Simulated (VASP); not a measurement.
# ScGa3 (Pm-3m) in VASP: a series of runs

The runs below take ScGa3 through single point, relaxation of cell and atoms, with PBEsol+D3(BJ), BLYP+D3(BJ).

All numbers are computed with VASP 6.6.1; they aren't measurements. Logs are shortened: lines on timing, memory, paths and dates and some standing lists are left out, and cuts for length are marked.

### 1 The cell of the first run

It takes space group Pm-3m (No. 221, cubic). The conventional cell has a = 3.984 Å, b = 3.984 Å, c = 3.984 Å, α = 90.00°, β = 90.00°, γ = 90.00°. Sc (site symmetry m-3m) has 12 Ga at 2.82 Å within 3.7 Å. Ga (site symmetry 4/mmm) has 4 Sc at 2.82 Å and 8 Ga at 2.82 Å within 3.7 Å.

### 2 Single point, PBEsol+D3(BJ)

Contents of INCAR:

```
SYSTEM = ScGa3
ALGO = Normal
EDIFF = 1E-6
ENCUT = 520
GGA = PS
ISIF = 2
ISMEAR = -1
IVDW = 12
LASPH = .True.
LCHARG = .False.
LREAL = .False.
LWAVE = .False.
NBANDS = 33
NELM = 100
PREC = Accurate
SIGMA = 0.1
```

Contents of KPOINTS:

```
k-points
0
Gamma
  7 7 7
  0 0 0
```

Contents of POSCAR:

```
ScGa3
1.0
    3.9844658018      0.0000000000      0.0000000000
    0.0000000000      3.9844658018      0.0000000000
    0.0000000000      0.0000000000      3.9844658018
Sc Ga
1 3
Direct
    0.0000000000      0.0000000000      0.0000000000
    0.0000000000      0.5000000000      0.5000000000
    0.5000000000      0.0000000000      0.5000000000
    0.5000000000      0.5000000000      0.0000000000
```

Potentials or basis: VASP PAW PBE potentials, release 64 (Sc_sv, Ga_d).

The run is started by

```sh
$ cat potpaw_PBE.64/Sc_sv/POTCAR potpaw_PBE.64/Ga_d/POTCAR > POTCAR
$ mpirun -np 1 vasp_std > vasp.out
```

OUTCAR:

```text
SYSTEM = ScGa3
   EDIFF = 1E-6
   ENCUT = 520
   GGA = PS
   ISIF = 2
   ISMEAR = -1
   IVDW = 12
   LASPH = .True.
   LREAL = .False.
   NELM = 100
   PREC = Accurate
 IVDW          = 12

 ion  position               nearest neighbor table
   1  0.000  0.000  0.000-   2 2.82   3 2.82   4 2.82   2 2.82   3 2.82   2 2.82   4 2.82   2 2.82
                             3 2.82   4 2.82   3 2.82   4 2.82
   2  0.000  0.500  0.500-   1 2.82   3 2.82   4 2.82   1 2.82   4 2.82   1 2.82   3 2.82   1 2.82
                             3 2.82   4 2.82   4 2.82   3 2.82
   3  0.500  0.000  0.500-   1 2.82   2 2.82   4 2.82   1 2.82   4 2.82   2 2.82   4 2.82   4 2.82
                             1 2.82   2 2.82   1 2.82   2 2.82
   4  0.500  0.500  0.000-   1 2.82   2 2.82   3 2.82   2 2.82   3 2.82   1 2.82   3 2.82   3 2.82
                             1 2.82   2 2.82   2 2.82   1 2.82

  LATTYP: Found a simple cubic cell.
 ALAT       =     3.9844658018

  Lattice vectors:

 A1 = (   3.9844658018,   0.0000000000,   0.0000000000)
 A2 = (   0.0000000000,   3.9844658018,   0.0000000000)
 A3 = (   0.0000000000,   0.0000000000,   3.9844658018)

Analysis of symmetry for initial positions (statically):
=====================================================================
 Subroutine PRICEL returns:
 Original cell was already a primitive cell.

 Routine SETGRP: Setting up the symmetry group for a
 simple cubic supercell.

 Subroutine GETGRP returns: Found 48 space group operations
 (whereof 48 operations were pure point group operations)
 out of a pool of 48 trial point group operations.

The static configuration has the point symmetry O_h .

Analysis of symmetry for dynamics (positions and initial velocities):
=====================================================================
 Subroutine PRICEL returns:
 Original cell was already a primitive cell.

 Routine SETGRP: Setting up the symmetry group for a
 simple cubic supercell.

 Subroutine GETGRP returns: Found 48 space group operations
 (whereof 48 operations were pure point group operations)
 out of a pool of 48 trial point group operations.

The dynamic configuration has the point symmetry O_h .

 Subroutine INISYM returns: Found 48 space group operations
 (whereof 48 operations are pure point group operations),
 and found     1 'primitive' translations

----------------------------------------------------------------------------------------

                                     Primitive cell

  volume of cell :      63.2573

  direct lattice vectors                    reciprocal lattice vectors
     3.984465802  0.000000000  0.000000000     0.250974673  0.000000000  0.000000000
     0.000000000  3.984465802  0.000000000     0.000000000  0.250974673  0.000000000
     0.000000000  0.000000000  3.984465802     0.000000000  0.000000000  0.250974673

  length of vectors
     3.984465802  3.984465802  3.984465802     0.250974673  0.250974673  0.250974673

  position of ions in fractional coordinates (direct lattice)
     0.000000000  0.000000000  0.000000000
     0.000000000  0.500000000  0.500000000
     0.500000000  0.000000000  0.500000000
     0.500000000  0.500000000  0.000000000

  ion indices of the primitive-cell ions
   primitive index   ion index
                 1           1
                 2           2
                 3           3
                 4           4

----------------------------------------------------------------------------------------

 KPOINTS: k-points

Automatic generation of k-mesh.
 Grid dimensions read from file:
 generate k-points for:    7    7    7

 Generating k-lattice:

  Cartesian coordinates                     Fractional coordinates (reciprocal lattice)
     0.035853525  0.000000000  0.000000000     0.142857143  0.000000000  0.000000000
     0.000000000  0.035853525  0.000000000     0.000000000  0.142857143  0.000000000
     0.000000000  0.000000000  0.035853525     0.000000000  0.000000000  0.142857143

  Length of vectors
     0.035853525  0.035853525  0.035853525

  Shift w.r.t. Gamma in fractional coordinates (k-lattice)
     0.000000000  0.000000000  0.000000000

 Subroutine IBZKPT returns following result:
 ===========================================

 Found     20 irreducible k-points:

 Following reciprocal coordinates:
            Coordinates               Weight
  0.000000  0.000000  0.000000      1.000000
  0.142857  0.000000  0.000000      6.000000
  0.285714  0.000000  0.000000      6.000000
  0.428571  0.000000  0.000000      6.000000
  0.142857  0.142857  0.000000     12.000000
  0.285714  0.142857  0.000000     24.000000
[... 12 lines left out ...]
  0.428571  0.428571  0.285714     24.000000
  0.428571  0.428571  0.428571      8.000000
   k-points           NKPTS =     20   k-points in BZ     NKDIM =     20   number of bands    NBANDS=     33
   number of dos      NEDOS =    301   number of ions     NIONS =      4
   total plane-waves  NPLWV =  27000
   dimension x,y,z NGX =    30 NGY =   30 NGZ =   30
   dimension x,y,z NGXF=    60 NGYF=   60 NGZF=   60
   ions per type =               1   3
   NGX,Y,Z   is equivalent  to a cutoff of  12.52, 12.52, 12.52 a.u.
   NGXF,Y,Z  is equivalent  to a cutoff of  25.03, 25.03, 25.03 a.u.
 SYSTEM =  ScGa3
   PREC   = accura    normal or accurate (medium, high low for compatibility)
   ISTART =      0    job   : 0-new  1-cont  2-samecut
   ICHARG =      2    charge: 1-file 2-atom 10-const
   ISPIN  =      1    spin polarized calculation?
   LNONCOLLINEAR =      F non collinear calculations
   LSORBIT =      F    spin-orbit coupling
   LASPH  =      T    aspherical Exc in radial PAW
   ENCUT  =  520.0 eV  38.22 Ry    6.18 a.u.   7.41  7.41  7.41*2*pi/ulx,y,z
   NELM   =    100;   NELMIN=  2; NELMDL= -5     # of ELM steps
   EDIFF  = 0.1E-05   stopping-criterion for ELM
   LREAL  =      F    real-space projection
   EDIFFG = 0.1E-04   stopping-criterion for IOM
   NSW    =      0    number of steps for IOM
   IBRION =     -1    ionic relax: 0-MD 1-quasi-New 2-CG
   NFREE  =      0    steps in history (QN), initial steepest desc. (CG)
   ISIF   =      2    stress and relaxation
   ISYM   =      2    0-nonsym 1-usesym 2-fastsym
   POTIM  = 0.5000    time-step for ionic-motion
   TEBEG  =    0.0;   TEEND  =   0.0 temperature during run
   PSTRESS=    0.0 pullay stress
   NELECT =      50.0000    total number of electrons
   NUPDOWN=      -1.0000    fix difference up-down
   EMIN   =  10.00;   EMAX   =-10.00  energy-range for DOS
   EFERMI =   0.00;   METHOD = LEGACY
   ISMEAR =    -1;   SIGMA  =   0.10  broadening in eV -4-tet -1-fermi 0-gaus
   EFERMI_NEDOS =   21; number of points for ismear=-14 and -15
   IALGO  =     38    algorithm
   IMIX   =      4    mixing-type and parameters
     AMIX     =   0.40;   BMIX     =  1.00
     AMIX_MAG =   1.60;   BMIX_MAG =  1.00
  volume/ion in A,a.u.               =      15.81       106.72
  Fermi-wavevector in a.u.,A,eV,Ry     =   1.513659  2.860401 31.173175  2.291164
  Thomas-Fermi vector in A             =   2.623421
   LORBIT       =      0    0 simple, 1 ext, 2 COOP (PROOUT), +10 PAW based schemes
   GGA     = PS    functional components
   LHFCALC =     F    Hartree Fock is set to
   AEXX    =    0.0000 exact exchange contribution
   IVDW    =    12    specifies the selected vdW correction
   LEPSILON=     F    determine dielectric tensor
   LRPA    =     F    only Hartree local field effects (RPA)
 non-spin polarized calculation
  energy-cutoff  :      520.00
  volume of cell :       63.26
 maximum number of plane-waves:      1743
 NGX is ok and might be reduce to    30
   NGX = 15   NGY = 15   NGZ = 15

 number of electron      49.9999983 magnetization

 Free energy of the ion-electron system (eV)
  ---------------------------------------------------
  ext. energy  EPLUGINS =         0.00000000
  ---------------------------------------------------
  free energy    TOTEN  =       -18.84100146 eV

  energy without entropy =      -18.78461220  energy(sigma->0) =      -18.81280683

 E-fermi :   7.0763     XC(G=0): -12.0508

 val. band max:        7.0563915355   @ k =   0.2857   0.1429   0.1429
 cond. band min:       7.2031521875   @ k =   0.2857   0.1429   0.0000
 fundamental gap:      0.1467606520
 Fermi energy:         7.0763082997

 k-point     1 :       0.0000    0.0000    0.0000
  band No.  band energies     occupation
      1     -41.7228      2.00000
      2     -20.5287      2.00000
      3     -20.5287      2.00000
      4     -20.5287      2.00000
      5      -8.1751      2.00000
      6      -8.1400      2.00000
[... 25 lines left out ...]
     32      12.3408      0.00000
     33      12.3408      0.00000

 k-point     2 :       0.1429    0.0000    0.0000
  band No.  band energies     occupation
      1     -41.7224      2.00000
      2     -20.5381      2.00000
      3     -20.5284      2.00000
      4     -20.5284      2.00000
      5      -8.1534      2.00000
      6      -8.1334      2.00000
[... 25 lines left out ...]
     32      12.6011      0.00000
     33      12.6019      0.00000

 k-point     3 :       0.2857    0.0000    0.0000
  band No.  band energies     occupation
      1     -41.7215      2.00000
      2     -20.5593      2.00000
      3     -20.5278      2.00000
      4     -20.5278      2.00000
      5      -8.1175      2.00000
      6      -8.0973      2.00000
[... 25 lines left out ...]
     32      12.2724      0.00000
     33      12.7830      0.00000

 k-point     4 :       0.4286    0.0000    0.0000
  band No.  band energies     occupation
      1     -41.7208      2.00000
      2     -20.5762      2.00000
      3     -20.5272      2.00000
      4     -20.5272      2.00000
      5      -8.1035      2.00000
      6      -8.0390      2.00000
[... 529 lines left out ...]
     32      13.0842      0.00000
     33      13.7248      0.00000

 k-point    19 :       0.4286    0.4286    0.2857
  band No.  band energies     occupation
      1     -41.7179      2.00000
      2     -20.5638      2.00000
      3     -20.5631      2.00000
      4     -20.5481      2.00000
      5      -8.0469      2.00000
      6      -8.0121      2.00000
[... 25 lines left out ...]
     32      11.9101      0.00000
     33      14.8740      0.00000

 k-point    20 :       0.4286    0.4286    0.4286
  band No.  band energies     occupation
      1     -41.7172      2.00000
      2     -20.5613      2.00000
      3     -20.5603      2.00000
      4     -20.5603      2.00000
      5      -8.0564      2.00000
      6      -8.0373      2.00000
[... 25 lines left out ...]
     32      11.3404      0.00000
     33      17.3183      0.00000

------------------------ aborting loop because EDIFF is reached ----------------------------------------

 Edisp (eV)   -1.67021

 E8    (eV) :    -1.1672

  FORCE on cell =-STRESS in cart. coord.  units (eV):
  Direction    XX          YY          ZZ          XY          YZ          ZX
  --------------------------------------------------------------------------------------
  -------------------------------------------------------------------------------------
  Total       0.10613     0.10613     0.10613     0.00000     0.00000    -0.00000
  in kB       2.68806     2.68806     2.68806     0.00000     0.00000    -0.00000
  external pressure =        2.69 kB  Pullay stress =        0.00 kB

 VOLUME and BASIS-vectors are now :
 -----------------------------------------------------------------------------
  energy-cutoff  :      520.00
  volume of cell :       63.26
      direct lattice vectors                 reciprocal lattice vectors
     3.984465802  0.000000000  0.000000000     0.250974673  0.000000000  0.000000000
     0.000000000  3.984465802  0.000000000     0.000000000  0.250974673  0.000000000
     0.000000000  0.000000000  3.984465802     0.000000000  0.000000000  0.250974673

 POSITION                                       TOTAL-FORCE (eV/Angst)
 -----------------------------------------------------------------------------------
      0.00000      0.00000      0.00000         0.000000      0.000000      0.000000
      0.00000      1.99223      1.99223         0.000000      0.000000      0.000000
      1.99223      0.00000      1.99223         0.000000      0.000000      0.000000
      1.99223      1.99223      0.00000         0.000000      0.000000      0.000000
 -----------------------------------------------------------------------------------
    total drift:                                0.000000      0.000000     -0.000000

  FREE ENERGIE OF THE ION-ELECTRON SYSTEM (eV)
  ---------------------------------------------------
  free  energy   TOTEN  =       -20.5112069115 eV

  energy  without entropy=      -20.4548176556  energy(sigma->0) =      -20.48301228
```

It took 36 s on 1 thread of Intel Xeon Platinum 8259CL at 2.50GHz (Skylake/Cascade Lake), shared host; peak memory 0.19 GiB.

What came out:

| Item | Value |
| --- | --- |
| Free energy | -20.5112 eV |
| Pressure | 0.3 GPa |
| Band gap on the k mesh | zero (bands 25 and 26 overlap by 3.21 eV) |
| Dispersion energy per atom | -0.418 eV |

Levels at points of the mesh, in eV from the Fermi level:
| k point | band 23 | band 24 | band 25 | band 26 | band 27 | band 28 |
| --- | --- | --- | --- | --- | --- | --- |
| (0.00, 0.00, 0.00) | -2.12 | -2.12 | -2.12 | 1.88 | 1.88 | 1.88 |

Caveat: the PAW data sets were made with another functional, which shifts forces and pressure a little.

### 3 Relaxation of cell and atoms, PBEsol+D3(BJ)

This run uses another cell than the first one, of 17.17 Å³/atom.

Contents of INCAR:

```
SYSTEM = ScGa3
PREC = Accurate
ENCUT = 600
EDIFF = 1E-6
ISMEAR = -1
SIGMA = 0.1
LREAL = .False.
LASPH = .True.
NELM = 100
ALGO = Normal
ISIF = 3
LWAVE = .False.
LCHARG = .False.
GGA = PS
IVDW = 12
IBRION = 2
NSW = 80
EDIFFG = -0.05
```

Contents of KPOINTS:

```
regular mesh
0
Gamma
  7 7 7
  0 0 0
```

Contents of POSCAR:

```
ScGa3
1.0
    4.0950000000      0.0000000000      0.0000000000
    0.0000000000      4.0950000000      0.0000000000
    0.0000000000      0.0000000000      4.0950000000
Sc Ga
1 3
Direct
    0.0000000000      0.0000000000      0.0000000000
    0.0000000000      0.5000000000      0.5000000000
    0.5000000000      0.0000000000      0.5000000000
    0.5000000000      0.5000000000      0.0000000000
```

Potentials or basis: VASP PAW PBE potentials, release 64 (Sc_sv, Ga_d).

The run is started by

```sh
$ cat potpaw_PBE.64/Sc_sv/POTCAR potpaw_PBE.64/Ga_d/POTCAR > POTCAR
$ mpirun -np 1 vasp_std > vasp.out
```

Run time: 2 min. Hardware: 1 thread of Intel Xeon Platinum 8259CL at 2.50GHz (Skylake/Cascade Lake), shared host; peak memory 0.25 GiB.

The run converged. Its results:

| Item | Value |
| --- | --- |
| Free energy | -20.5133 eV |
| Relaxed volume | 15.84 Å³/atom |
| Relaxed cell | a = 3.986 Å, b = 3.986 Å, c = 3.986 Å, α = 90.00°, β = 90.00°, γ = 90.00° |
| Space group after relaxing (to 0.1 Å) | Pm-3m (No. 221) |
| Energy gained by relaxing | 27.2 meV/atom |
| Ionic steps | 3 |
| Pressure after relaxing | 0.0 GPa |
| Band gap on the k mesh | zero (bands 25 and 26 overlap by 3.20 eV) |
| Dispersion energy per atom | -0.417 eV |

Step by step:
```csv
step,energy change (eV),largest force (eV/Å),pressure (GPa),volume (Å³)
1,0.0000,0.0000,-6.08,68.67
2,-0.1044,0.0000,1.44,62.39
3,-0.1089,0.0000,-0.02,63.35
```

Final structure:
```yaml
crystal:
  lattice:
    - [3.98632, 0.00000, 0.00000]
    - [0.00000, 3.98632, 0.00000]
    - [0.00000, 0.00000, 3.98632]
  atoms:
    - { symbol: Sc, position: [0.00000, 0.00000, 0.00000] }
    - { symbol: Ga, position: [0.00000, 0.50000, 0.50000] }
    - { symbol: Ga, position: [0.50000, 0.00000, 0.50000] }
    - { symbol: Ga, position: [0.50000, 0.50000, 0.00000] }
```

Levels at points of the mesh, in eV from the Fermi level:
```
           k point  band 22  band 23  band 24  band 25  band 26  band 27  band 28  band 29
(0.00, 0.00, 0.00)    -3.19    -2.11    -2.11    -2.11     1.88     1.88     1.88     3.22
```

Caveat: the PAW data sets were made with another functional, which shifts forces and pressure a little.

(Part 1 of 2 ends here.)

The gap in the log of VASP goes by the Fermi energy; the results here count the filled bands.